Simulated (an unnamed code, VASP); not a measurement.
LaI in VASP and in the unnamed code

Contents of INCAR:

```
PREC = Accurate
ENCUT = 520
EDIFF = 1E-6
ISMEAR = 0
SIGMA = 0.05
LREAL = F
LASPH = T
NELM = 100
ALGO = Normal
ISIF = 2
LWAVE = F
LCHARG = F
GGA = PE
NBANDS = 26
```

KPOINTS

```
regular mesh
0
Gamma
  8 8 4
```

The input POSCAR:

```
LaI
1.0
    3.9292016310      0.0000000000      0.0000000000
   -1.9646008154      3.4027884289      0.0000000000
    0.0000000000      0.0000000000      9.7120008381
La I
2 2
Direct
    0.0000000000      0.0000000000      0.0000000000
    0.0000000000      0.0000000000      0.5000000000
    0.3333333333      0.6666666667      0.2500000000
    0.6666666667      0.3333333333      0.7500000000
```

Input for the unnamed code:

```yaml
crystal:
  lattice:
    - [3.929201631, 0.0, 0.0]
    - [-1.9646008154, 3.4027884289, 0.0]
    - [0.0, 0.0, 9.7120008381]
  atoms:
    - { symbol: La, position: [0.0, 0.0, 0.0] }
    - { symbol: La, position: [0.0, 0.0, 0.5] }
    - { symbol: I, position: [0.3333333333, 0.6666666667, 0.25] }
    - { symbol: I, position: [0.6666666667, 0.3333333333, 0.75] }
basis:
  ecutwfc: 420
  ecutrho_ratio: 4
kpoints:
  mp_grid: { grid: [8, 8, 4] }
hamiltonian:
  xc: pbe
scf:
  occupations: { method: gaussian, width: 0.05 }
output:
  forces: true
  stress: true
  eigenvalues: true
```

Alike in both runs: task single point; functional PBE; k mesh 8 × 8 × 4; occupations gaussian, width 0.05 eV; no spin polarisation.

|  | VASP | unnamed code |
| --- | --- | --- |
| version | VASP 6.6.1 | unnamed code |
| potentials or method | VASP PAW PBE potentials, release 64 (La, I) | scalar-relativistic, plane waves, PAW |
| plane-wave cutoff (eV) | 520 | 420 |
| valence electrons in the cell | 36 | 56 |

|  | VASP | unnamed code | unnamed code less VASP |
| --- | --- | --- | --- |
| gap on the k mesh at the Fermi level (eV) | none | none | - |
| pressure (GPa) | 1.0 | 1.1 | +0.08 |
| largest component of the traceless stress (GPa) | 0.30 | 0.27 | -0.023 |

A gap of «none» marks a metal or a gap that the smearing closes. With one functional, cell and mesh, what is left measures potentials, basis and numerics. The two sets of potentials don't hold the same shells in valence.

The runs have no spin-orbit coupling, so splittings on I, La are missing.

How long it took:

- unnamed code: 5.3 s of wall time on 4 threads of an Arm Neoverse N1, started by `dft run input.yaml --threads 4 --pin off --max-ram 6144MiB --backend cpu --events-out ev --progress --plain --runs-dir out`.

Each time is that of a single run on a shared host, so it is rough. A run may also have computed things that aren't shown. The unnamed code was a development build. These times show the scale of the cost.
